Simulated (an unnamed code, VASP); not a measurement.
LaB2Rh3 in VASP and in the unnamed code

```
La B Rh
1.0
     5.44947    0.00000    0.00000
    -2.72474    4.71938    0.00000
     0.00000    0.00000    3.11411
La B Rh
1 2 3
Direct
  0.00000 0.00000 0.00000
  0.33333 0.66667 0.00000
  0.66667 0.33333 0.00000
  0.50000 0.00000 0.50000
  0.50000 0.50000 0.50000
  0.00000 0.50000 0.50000
```

Alike in both runs: functional PBEsol; k mesh 5 × 5 × 8; no spin polarisation.

The unnamed code relaxed the structure, and its values are those at the end. VASP's run is a single point on that final structure, the one shown.

|  | VASP | unnamed code |
| --- | --- | --- |
| version | VASP 6.6.1 | unnamed code |
| potentials or method | VASP PAW PBE potentials, release 64 (La, B, Rh_pv) | plane waves, PAW |
| plane-wave cutoff (eV) | 520 | 420 |
| occupations | fermi-dirac, width 0.1 eV | fermi-dirac |
| valence electrons in the cell | 62 | 68 |

|  | VASP | unnamed code | unnamed code less VASP |
| --- | --- | --- | --- |
| pressure (GPa) | 0.0 | 0.0 | +0.03 |

VASP's potentials were made for PBE, not for PBEsol. VASP's potentials hold 62 valence electrons a cell and the unnamed code's 68, so a difference there can come from the potentials and not from the codes.

Neither program's run includes spin-orbit coupling.
